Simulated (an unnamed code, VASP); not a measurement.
# InSe in two plane-wave programs, part 2 of 2

One calculation is typed for both programs; each brings its own data sets and cutoff. How far apart do they land?

VASP 6.6.1 and the unnamed code.

So far. Step 2 (unnamed code: single point, LDA): The run ends at a pressure of -0.09 GPa, with forces up to 0.16 eV/Å. Step 6 (unnamed code: single point, r2SCAN): The run ends at a pressure of 3.01 GPa, with forces up to 0.18 eV/Å.

## Step 7: VASP: single point, r2SCAN

Level of this step: r2SCAN; plane waves and PAW (In_d, Se) (VASP).

The same cell, functional, mesh and smearing now go to VASP, with its own data sets and cutoff.

The input, INCAR:

```
SYSTEM = InSe
PREC = Accurate
ENCUT = 450
EDIFF = 1E-06
NELM = 100
ISMEAR = 0
SIGMA = 0.02
LREAL = .FALSE.
ALGO = Normal
METAGGA = R2SCAN
LASPH = .TRUE.
NBANDS = 25
LORBIT = 11
LWAVE = .FALSE.
LCHARG = .FALSE.
KPAR = 4
```

The input, POSCAR:

```
InSe
1.0
    1.9813905775      1.1439563868      8.0574598966
   -1.9813905775      1.1439563868      8.0574598966
    0.0000000000     -2.2879127640      8.0574598967
In Se
2 2
Direct
    0.0007589284      0.0007589284      0.0007589284
    0.8869978819      0.8869978819      0.8869978819
    0.3875347672      0.3875347672      0.3875347672
    0.1670084225      0.1670084225      0.1670084225
```

The input, KPOINTS:

```
Automatic mesh
0
Gamma
7 7 7
0 0 0
```

The projector-augmented-wave data sets are In_d and Se (PBE family, release 64).

Command:

```
> mpirun -np 4 vasp_std
```

Numbers of over 12 decimals in the logs are rounded to 6 here.

The program printed:

```text
[banner, memory and clock lines left out]
running    4 mpi-ranks, on    1 nodes
[...]
[... a notice as in an earlier step ...]

 LDA part: xc-table for (None), standard interpolation
 POSCAR, INCAR and KPOINTS ok, starting setup
[...]
entering main loop
       N       E                     dE             d eps       ncg     rms          rms(c)
DAV:   1     0.264666079257E+03    0.26467E+03   -0.16561E+04  2200   0.158E+03
DAV:   2    -0.471342799098E+02   -0.31180E+03   -0.30542E+03  2268   0.395E+02
DAV:   3    -0.822295306828E+02   -0.35095E+02   -0.34532E+02  2845   0.148E+02
DAV:   4    -0.836102987047E+02   -0.13808E+01   -0.13778E+01  2540   0.313E+01
[...]
DAV:  11    -0.763525071208E+02   -0.55371E-04   -0.72996E-05  2767   0.630E-02    0.176E-01
DAV:  12    -0.763524831946E+02    0.23926E-04   -0.14875E-04  2276   0.104E-01    0.391E-02
DAV:  13    -0.763524841427E+02   -0.94808E-06   -0.87427E-06  2596   0.229E-02
   1 F= -.76352484E+02 E0= -.76352484E+02  d E =-.136275E-14
```

From OUTCAR (step 7):

```text
  Total        2.0671271      2.0671271      2.2049393      0.0000000      0.0000000      0.0000000
  in kB       30.2237809     30.2237809     32.2387547      0.0000000      0.0000000      0.0000000
  external PRESSURE =      30.8954389 kB  Pullay stress =       0.0000000 kB

 POSITION                                       TOTAL-FORCE (eV/Angst)
 -----------------------------------------------------------------------------------
      0.00000      0.00000      0.01835         0.000000      0.000000      0.077075
      0.00000      0.00000     21.44085         0.000000     -0.000000     -0.084336
      0.00000      0.00000      9.36764         0.000000     -0.000000     -0.159050
      0.00000      0.00000      4.03699         0.000000      0.000000      0.166311
 -----------------------------------------------------------------------------------
    total drift:                                0.000000      0.000000     -0.000413

  FREE ENERGIE OF THE ION-ELECTRON SYSTEM (eV)
  ---------------------------------------------------
  free  energy   TOTEN  =       -76.3524841427 eV

  energy  without entropy=      -76.3524841427  energy(sigma->0) =      -76.35248414

[... 3 further parts left out ...]
[key lines of the parts left out:]
E-fermi :   4.5850
```

The run ends at a pressure of 3.09 GPa, with forces up to 0.17 eV/Å.

## Step 8: Differences

What differs besides the data sets and the points named for the pairs above, as far as they apply: VASP keeps PBE cores, the unnamed code makes them for the functional; the data sets hold 58 valence electrons in the unnamed code (default PAW (the set named soft_2) files) and 38 in VASP; the cutoff is 500 eV in the unnamed code and 450 eV in VASP. Total energies have different zeros and are not compared.

Compared:

| quantity | unnamed code | VASP | difference |
| --- | --- | --- | --- |
| pressure (GPa) | 3.01 | 3.09 | -0.07 |
| gap on the k mesh (eV) | 1.139 | 1.133 | +0.006 |

Forces (eV/Å; atoms numbered as in POSCAR):

| atom | unnamed code x, y, z | VASP x, y, z |
| --- | --- | --- |
| In1 | 0.000, 0.000, 0.081 | 0.000, 0.000, 0.077 |
| In2 | 0.000, 0.000, -0.088 | 0.000, 0.000, -0.084 |
| Se3 | 0.000, 0.000, -0.175 | 0.000, 0.000, -0.159 |
| Se4 | 0.000, 0.000, 0.181 | 0.000, 0.000, 0.166 |

The forces differ by 6.5 meV/Å r.m.s., which is 8.7 % of the r.m.s. force of 0.07 eV/Å (both taken over all components).

## Step 9: VASP: single point, r2SCAN with rVV10

A single point gives forces, pressure and levels at one fixed geometry, so differences don't come from the geometry; what else differs is listed under the comparison.

INCAR: that of step 7 with these lines changed.

```diff
@@ -10,2 +10,6 @@
 METAGGA = R2SCAN
+LUSE_VDW = .TRUE.
+IVDW_NL = 2
+BPARAM = 11.95
+CPARAM = 0.0093
 LASPH = .TRUE.
```

POSCAR is that of step 7.

KPOINTS is that of step 7.

Command:

```
> mpirun -np 4 vasp_std
```

The program printed:

```text
[banner, memory and clock lines left out]
running    4 mpi-ranks, on    1 nodes
[...]
|                                                                             |
|               ----> ADVICE to this user running VASP <----                  |
|                                                                             |
|     You have switched on vdW-DFT.                                           |
|     This routine was written and supplied by Jiri Klimes. We recommend      |
|     that you carefully read and cite the following publications:            |
|       J. Klimes, D.R. Bowler, A. Michelides                                 |
|          J. Phys.: Cond Matt. 22 022201 (2010)                              |
|       J. Klimes, D.R. Bowler, A. Michelides                                 |
|          Phys. Rev. B. 83, 195131 (2011)                                    |
|     and references therein.                                                 |
|                                                                             |

[...]
Total rVV10 correction in eV:      1.0534242    43.1561708
DAV:  12    -0.752972441381E+02    0.30421E-04   -0.17930E-04  2283   0.113E-01    0.500E-02
Total rVV10 correction in eV:      1.0534424    43.1561708
Total rVV10 correction in eV:      1.0534424    43.1561708
Total rVV10 correction in eV:      1.0534424    43.1561708
Total rVV10 correction in eV:      1.0534424    43.1561708
DAV:  13    -0.752972452569E+02   -0.11188E-05   -0.97931E-06  2465   0.243E-02    0.229E-02
Total rVV10 correction in eV:      1.0534439    43.1561708
Total rVV10 correction in eV:      1.0534439    43.1561708
Total rVV10 correction in eV:      1.0534439    43.1561708
Total rVV10 correction in eV:      1.0534439    43.1561708
DAV:  14    -0.752972452715E+02   -0.14661E-07   -0.23643E-07  1244   0.449E-03
Total rVV10 correction in eV:      1.0535100    43.1561708
Total rVV10 correction in eV:      1.0535100    43.1561708
Total rVV10 correction in eV:      1.0535100    43.1561708
Total rVV10 correction in eV:      1.0535100    43.1561708
Total rVV10 correction in eV:      1.0534972    43.1561708
Total rVV10 correction in eV:      1.0534972    43.1561708
Total rVV10 correction in eV:      1.0534972    43.1561708
Total rVV10 correction in eV:      1.0534972    43.1561708
   1 F= -.75297245E+02 E0= -.75297245E+02  d E =-.724396E-12
```

Parts of OUTCAR (step 9):

```text
  Total        1.5498577      1.5498577      1.7108787      0.0000000      0.0000000      0.0000000
  in kB       22.6607067     22.6607068     25.0150187      0.0000000      0.0000000      0.0000000
  external PRESSURE =      23.4454774 kB  Pullay stress =       0.0000000 kB

 POSITION                                       TOTAL-FORCE (eV/Angst)
 -----------------------------------------------------------------------------------
      0.00000      0.00000      0.01835         0.000000      0.000000      0.059106
      0.00000      0.00000     21.44085         0.000000     -0.000000     -0.067947
      0.00000      0.00000      9.36764         0.000000     -0.000000     -0.115503
      0.00000      0.00000      4.03699         0.000000      0.000000      0.124344
 -----------------------------------------------------------------------------------
    total drift:                                0.000000      0.000000     -0.000401

  FREE ENERGIE OF THE ION-ELECTRON SYSTEM (eV)
  ---------------------------------------------------
  free  energy   TOTEN  =       -75.2972452715 eV

  energy  without entropy=      -75.2972452715  energy(sigma->0) =      -75.29724527

[... 2 parts as in an earlier step ...]

[... 1 further part left out ...]
[key lines of the parts left out:]
E-fermi :   4.5537
```

The run ends at a pressure of 2.34 GPa, with forces up to 0.12 eV/Å.

## Step 10: unnamed code: single point, r2SCAN with rVV10

The same cell, functional, mesh and smearing now go to the unnamed code, which takes its cutoff from its data sets.

The input, input.yaml:

```yaml
crystal:
  lattice:
    - [1.9813905775, 1.1439563868, 8.0574598966]
    - [-1.9813905775, 1.1439563868, 8.0574598966]
    - [0.0, -2.287912764, 8.0574598967]
  atoms:
    - { symbol: In, position: [0.0007589284, 0.0007589284, 0.0007589284] }
    - { symbol: In, position: [0.8869978819, 0.8869978819, 0.8869978819] }
    - { symbol: Se, position: [0.3875347672, 0.3875347672, 0.3875347672] }
    - { symbol: Se, position: [0.1670084225, 0.1670084225, 0.1670084225] }
hamiltonian:
  xc: r2scan
  pseudopotentials: { kind: paw }
  dispersion: rvv10
kpoints:
  mp_grid: { grid: [7, 7, 7] }
scf:
  occupations: { method: gaussian, width: 0.02 }
  n_extra_bands: 5
output:
  forces: true
  stress: true
  eigenvalues: true
  write_density: true
  write_potential: true
  elf: true
  volumetric_format: npy
```

Command:

```
> dft run input.yaml --threads 4 --pin off --max-ram 9216MiB --backend cpu --events-out ev --progress --plain --runs-dir out
```

The program printed:

```text
[...]
Crystal: 4 atoms, lattice volume = 109.579 Å³
Basis set: ecut = 500 eV, 2801 PW (Γ), FFT grids on a1−a2, a2, −a2+a3, exchange–correlation on 144×288×144 points (64 copies of the dense FFT grid, shifted against one another)
Bands: 34, of which v1, the nominal top of the filled ones, is band 29 counted from 1 (28 counted from 0)
Symmetry: 6 space group operations
[...]
k-point 0: bands = [... 25 lower, 6.4465, 6.4465, 6.6926, 6.6926, 10.3394, 10.6085, 12.6525, 12.6525, ... 1 higher]
  k-point 1: bands = [... 25 lower, 6.1431, 6.1711, 6.4844, 6.7256, 10.5568, 11.2079, 11.9859, 12.8174, ... 1 higher]
  k-point 2: bands = [... 25 lower, 5.6816, 5.8930, 6.0280, 6.7308, 9.8981, 10.4551, 12.1327, 12.7238, ... 1 higher]
  k-point 43: bands = [... 25 lower, 5.6026, 6.0909, 6.5819, 7.8183, 9.9007, 11.2043, 11.9995, 12.6613, ... 1 higher]
[key lines of the parts left out:]
SCF converged after 7 iterations
Free energy (F): -22176.077451 eV
Fermi energy:    8.411750 eV
P = ⅓ Tr σ = 2.1251 GPa (21.251 kbar)
```

Wall time 17 s (4 threads of Arm Neoverse V2, shared host); peak memory 0.83 GiB.

The run ends at a pressure of 2.13 GPa, with forces up to 0.15 eV/Å.

## Step 11: Comparison

The two programs side by side:

| quantity | unnamed code | VASP | difference |
| --- | --- | --- | --- |
| pressure (GPa) | 2.13 | 2.34 | -0.22 |
| gap on the k mesh (eV) | 1.119 | 1.113 | +0.006 |

Forces (eV/Å; atoms numbered as in POSCAR):

| atom | unnamed code x, y, z | VASP x, y, z |
| --- | --- | --- |
| In1 | 0.000, 0.000, 0.070 | 0.000, 0.000, 0.059 |
| In2 | 0.000, 0.000, -0.078 | 0.000, 0.000, -0.068 |
| Se3 | 0.000, 0.000, -0.141 | 0.000, 0.000, -0.116 |
| Se4 | 0.000, 0.000, 0.149 | 0.000, 0.000, 0.124 |

The forces differ by 11 meV/Å r.m.s., which is 19.8 % of the r.m.s. force of 0.06 eV/Å (both taken over all components).

## Step 12: Outcome

```yaml
r_m_s_force_difference_single_point_lda: 21 meV/Å
r_m_s_force_difference_single_point_r2scan: 6.5 meV/Å
r_m_s_force_difference_single_point_r2scan_with_rvv10: 11 meV/Å
```

In words: The r.m.s. force difference is 21 meV/Å (single point, LDA), beyond the 12 meV/Å picked in this series as the mark of a large difference. For single point, LDA: no further run halves the r.m.s. force difference; only the unnamed code's side was varied, and the unnamed code's runs with other potentials lie closer to each other than to VASP, which for this quantity points to VASP's side; this was not tested here. The all-electron run, which needs no data set, lies 21 meV/Å from VASP, against 21 for the unnamed code's PAW result. 2 further runs on this material are not shown. Differences of this kind measure data sets and numerical settings, not the functional's error against experiment.

[Lines on the potential files, build, host, timing and source positions are cut from VASP's logs without a mark.]

[Logs are printed without paths, hosts, clocks, repeated set-up lines and the standing remarks that a program may print on its own settings, such as how far it seeks lower states.]

[Hosts, paths, dates, database ids (printed as entryN), source tags and the programs' standing remarks are cut or masked in the printed files.]
